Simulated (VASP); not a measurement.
# ZnCu2SnSe4: formation energy of Te on the Se site, part 2 of 2

Aim: the formation energy and local structure of Te on the Se site in ZnCu2SnSe4. The start is a computed cell from the Materials Project.

VASP 6.6.1, plane waves and PAW; the level of theory is named at each step.

So far. Step 6 (Reference Se): The run ended after 21 ionic steps, 0.123 eV below its first step, once forces and stress met EDIFFG = -0.02. Step 6 (Reference Se): Energy at zero smearing: -11.55997 eV.

**7. Relaxing the defect**

This step: PBEsol, no spin polarisation; plane waves and PAW (Sn, Te, Se, Zn, Cu) (VASP 6.6.1).

System of this step: Zn4Cu8Sn4TeSe15. The cell holds 32 atoms: 4 Sn, 1 Te, 15 Se, 4 Zn and 8 Cu. Its edges and angles: a = 11.293 Å, b = 8.013 Å, c = 13.847 Å, α = 90.0°, β = 144.6°, γ = 90.0°. It derives from ZnCu2SnSe4. Nearest the centre at fractional (0.626, 0.266, 0.495): Te5 at 0.00 Å, Cu29 at 2.38 Å, Cu28 at 2.39 Å, Zn24 at 2.45 Å, Sn2 at 2.59 Å, Se10 at 3.76 Å, Se15 at 3.87 Å, Se17 at 3.87 Å.

The host is treated as a metal, since its gap is under 0.3 eV or closed. The atoms relax at the host's fixed cell.

The input, INCAR:

```
SYSTEM = Zn4Cu8Sn4TeSe15
PREC = Normal
ENCUT = 300
EDIFF = 1E-05
NELM = 120
ISMEAR = 1
SIGMA = 0.2
LREAL = Auto
ALGO = Fast
GGA = PS
NBANDS = 148
LASPH = .TRUE.
LORBIT = 11
LWAVE = False
LCHARG = .TRUE.
KPAR = 4
IBRION = 2
NSW = 50
ISIF = 2
EDIFFG = -0.03
POTIM = 0.4
MAXMIX = 40
ISYM = 2
```

The input, POSCAR:

```
Zn4Cu8Sn4TeSe15
1.0
    0.0000000000      0.0000000000     11.2933194056
    5.6661110520     -5.6661110560      0.0000000000
    5.6661110560      5.6661110520    -11.2933194056
Sn Te Se Zn Cu
4 1 15 4 8
Direct
    0.5000000000      0.0000000000      0.0000000000
    0.5000000000      0.0000000000      0.5000000000
    0.0000000000      0.5000000000      0.0000000000
    0.0000000000      0.5000000000      0.5000000000
    0.6259225000      0.2655943000      0.4950987200
    0.6259225000      0.2655943000      0.9950987200
    0.1259225000      0.7655943000      0.4950987200
    0.1259225000      0.7655943000      0.9950987200
    0.6357250600      0.7344057000      0.0049012800
    0.6357250600      0.7344057000      0.5049012800
    0.1357250600      0.2344057000      0.0049012800
    0.1357250600      0.2344057000      0.5049012800
    0.1035819200      0.9950987200      0.2344057000
    0.1035819200      0.9950987200      0.7344057000
    0.6035819200      0.4950987200      0.2344057000
    0.6035819200      0.4950987200      0.7344057000
    0.6347705300      0.0049012800      0.2655943000
    0.6347705300      0.0049012800      0.7655943000
    0.1347705300      0.5049012800      0.2655943000
    0.1347705300      0.5049012800      0.7655943000
    0.5000000000      0.7500000000      0.2500000000
    0.5000000000      0.7500000000      0.7500000000
    0.0000000000      0.2500000000      0.2500000000
    0.0000000000      0.2500000000      0.7500000000
    0.0000000000      0.0000000000      0.0000000000
    0.0000000000      0.0000000000      0.5000000000
    0.5000000000      0.5000000000      0.0000000000
    0.5000000000      0.5000000000      0.5000000000
    0.5000000000      0.2500000000      0.2500000000
    0.5000000000      0.2500000000      0.7500000000
    0.0000000000      0.7500000000      0.2500000000
    0.0000000000      0.7500000000      0.7500000000
```

The input, KPOINTS:

```
Automatic mesh
0
Gamma
4 4 4
0 0 0
```

Potentials, in the order of the species: Sn, Te, Se, Zn and Cu (PBE family, release 64).

Launch:

```sh
mpirun -np 4 vasp_std
```

The job ended after 31 min (4 MPI ranks of Intel Xeon 6975P-C (Granite Rapids), shared host; peak memory 4.5 GiB).

The steps of the relaxation:

```csv
step,energy less that of the first step (eV),largest force (eV/Å)
1,0.0000,1.7382
2,-0.1742,0.6478
3,-0.2086,0.6121
4,-0.2093,0.5506
5,-0.2560,0.2675
6,-0.2754,0.1996
7,-0.2783,0.0959
8,-0.2828,0.0713
9,-0.2848,0.1169
10,-0.2851,0.0915
11,-0.2874,0.0493
12,-0.2867,0.1679
13,-0.2879,0.0775
14,-0.2891,0.0395
15,-0.2892,0.0442
16,-0.2901,0.0250
```

The atoms that moved most (Å):

```csv
atom,dx,dy,dz,length
Cu28,0.075,-0.075,-0.104,0.148
Cu29,-0.077,-0.075,0.099,0.146
Zn24,0.064,0.072,0.081,0.126
Sn2,-0.043,0.044,-0.063,0.088
Te5,0.024,-0.047,0.022,0.057
Se15,0.010,-0.031,0.033,0.046
Se19,-0.012,-0.021,-0.034,0.042
Se16,0.017,0.007,-0.034,0.038
```

Final coordinates:

```
Sn Te Se Zn Cu
1.0
     0.00000    0.00000   11.29332
     5.66611   -5.66611    0.00000
     5.66611    5.66611  -11.29332
Sn Te Se Zn Cu
4 1 15 4 8
Direct
  0.50284 0.99727 0.00037
  0.49452 0.99226 0.50011
  0.99925 0.50050 0.99962
  0.00075 0.49976 0.50028
  0.62586 0.27190 0.49310
  0.62609 0.26435 0.99525
  0.12580 0.76534 0.49540
  0.12589 0.76573 0.99509
  0.63672 0.73254 0.00542
  0.63606 0.73422 0.50526
  0.13447 0.23323 0.00510
  0.13579 0.23420 0.50499
  0.09945 0.99326 0.23246
  0.10814 0.99369 0.73644
  0.60461 0.49876 0.23254
  0.60266 0.49600 0.73648
  0.63604 0.00315 0.26430
  0.63395 0.00229 0.76725
  0.12878 0.50566 0.26266
  0.13911 0.50752 0.76743
  0.49945 0.75064 0.24976
  0.49876 0.74977 0.75128
  0.99944 0.24890 0.25004
  0.01923 0.24929 0.76206
  0.99875 0.99800 0.99967
  0.00115 0.99996 0.50042
  0.50179 0.49960 0.99971
  0.49075 0.51316 0.50000
  0.49536 0.24986 0.23663
  0.49944 0.24873 0.74994
  0.99820 0.75011 0.25027
  0.00091 0.75034 0.75068
```

Numbers from this step:

```
electronic cycles                               : 131
electrons                                       : 248
free energy (TOTEN)                             : -130.2953 eV
energy at zero smearing                         : -130.3013 eV
Fermi energy                                    : 3.856 eV
labelled metallic, from the levels on this mesh : yes
```

Valence density in the ac plane at fractional y = 0.266, through the centre, with atoms of Te and Se and Zn and Cu within 0.45 Å of it. It is the smooth field of the valence electrons, not physical close to the nuclei.

Ten steps, logarithmic in the rise over the least value, from '_' (0 e/Å³) to '@' (14 e/Å³), each cell a mean:
```
--====--====--::::::::::::::::::--====::--==--::::::::::::::::::
==========--::::::::::::::::::--==========--::::::::::::::::::--
--==--------::::::::::::::::----======----::::::::::::::::::::--
--==++++==--::::::::::::::::------======--::::::::::::::::::::--
**%%%%##==::::::::::::::::::::==**####++--::::::::::::::::::::--
@@@@##==::::::::::::::::::--++%%@@@@**--::::::::::::::::::::==%%
%%**--::::::::::::::::::--++%%@@%%++--::::::::::::::::::--==##@@
--::::::::::::::::::----==**##++--::::::::::::::::::::----++**++
::::::::::::::----------------::::::::::::::::--------------::::
::::::::::--========--::::::::::::::::::::------==----::::::::::
::::::--==========--::::::::::::::::::--------------::::::::::::
::--====----====--::::::::::::::::------__..------::::::::::::::
--====--====--::::::::::::::::::----::__..----::::::::::::::::::
==========--::::::::::::::::::--------------::::::::::::::::::--
--==------::::::::::::::::::--------------::::::::::::::::::::--
----====--::::::::::::::::::--------------::::::::::::::::::::--
**%%##++--::::::::::::::::::----++**##++--::::::::::::::::::::--
@@@@**--::::::::::::::::::::==##@@@@##==::::::::::::::::::--++%%
%%++--::::::::::::::::::--++%%@@@@**--::::::::::::::::::--**%%@@
--::::::::::::::::::::--==##%%##==::::::::::::::::::::--==**##++
::::::::::::::----------====--::::::::::::::::----------------::
::::::::::--========----::::::::::::::::::--======----::::::::::
::::::--==========--::::::::::::::::::--==========--::::::::::::
::--====----====--::::::::::::::::--====::--====--::::::::::::::
```
Columns run along a (11.3 Å), rows up along c (13.8 Å). Atoms in or near the plane, at fractional coordinates: Te at (0.63, 0.49), Se at (0.63, 0.00), Se at (0.13, 0.01), Se at (0.14, 0.50), Zn at (0.00, 0.25), Zn at (0.02, 0.76), Cu at (0.50, 0.24), Cu at (0.50, 0.75).

The run ended after 16 ionic steps, 0.290 eV below its first step, once the forces on the free atoms met EDIFFG = -0.03.

The 4 first neighbours (Cu, Sn and Zn) lie 2.45 Å from the site on average (2.38 to 2.59) in the perfect crystal and 2.58 Å on average from the atom on it after the relaxation (+5.2 %, spread from 2.51 to 2.73 Å).

**8. Formation energies**

This step: point defect, PBEsol; plane waves and PAW (VASP 6.6.1).

This step runs nothing: it gathers the runs above.

This step gave:

```
formation energy of the neutral defect : 0.5562 eV
```

Formation energy:

```csv
formation energy (eV),largest move (Å)
0.5562,0.1484
```

The formation energy is the energy of the relaxed defect cell less that of the perfect cell, with each removed atom booked to its reference and each added atom taken from it.

References, in eV an atom: Te -3.526 (crystal P3_121) and Se -3.853 (crystal P3_121). They were run at the supercell's cutoff and functional, without U, and count both elements from their own phases.

**9. Outcome**

| Quantity | Value |
| --- | --- |
| formation energy at charge 0 | 0.556 eV |

What this shows: Te on the Se site costs 0.56 eV, with every exchanged atom at the energy of its element. The 4 first neighbours (Cu, Sn and Zn) lie 2.45 Å from the site on average (2.38 to 2.59) in the perfect crystal and 2.58 Å on average from the atom on it after the relaxation (+5.2 %, spread from 2.51 to 2.73 Å). With metallic smearing the value can move by tenths of an eV with the k mesh. The supercell of 32 atoms is small, so interactions between images remain.

[Lines on the potential files, build, host, timing and source positions are cut from VASP's logs without a mark.]

[Logs are printed without paths, hosts, clocks, repeated set-up lines and the standing remarks that a program may print on its own settings, such as how far it seeks lower states.]

[Hosts, paths, dates, database ids (printed as entryN), source tags and the programs' standing remarks are cut or masked in the printed files.]

[In band tables of VASP the shares of atoms and orbitals are scaled to a sum of 1 inside the atoms' spheres.]

[Runs that stopped without an error message from VASP are left out.]
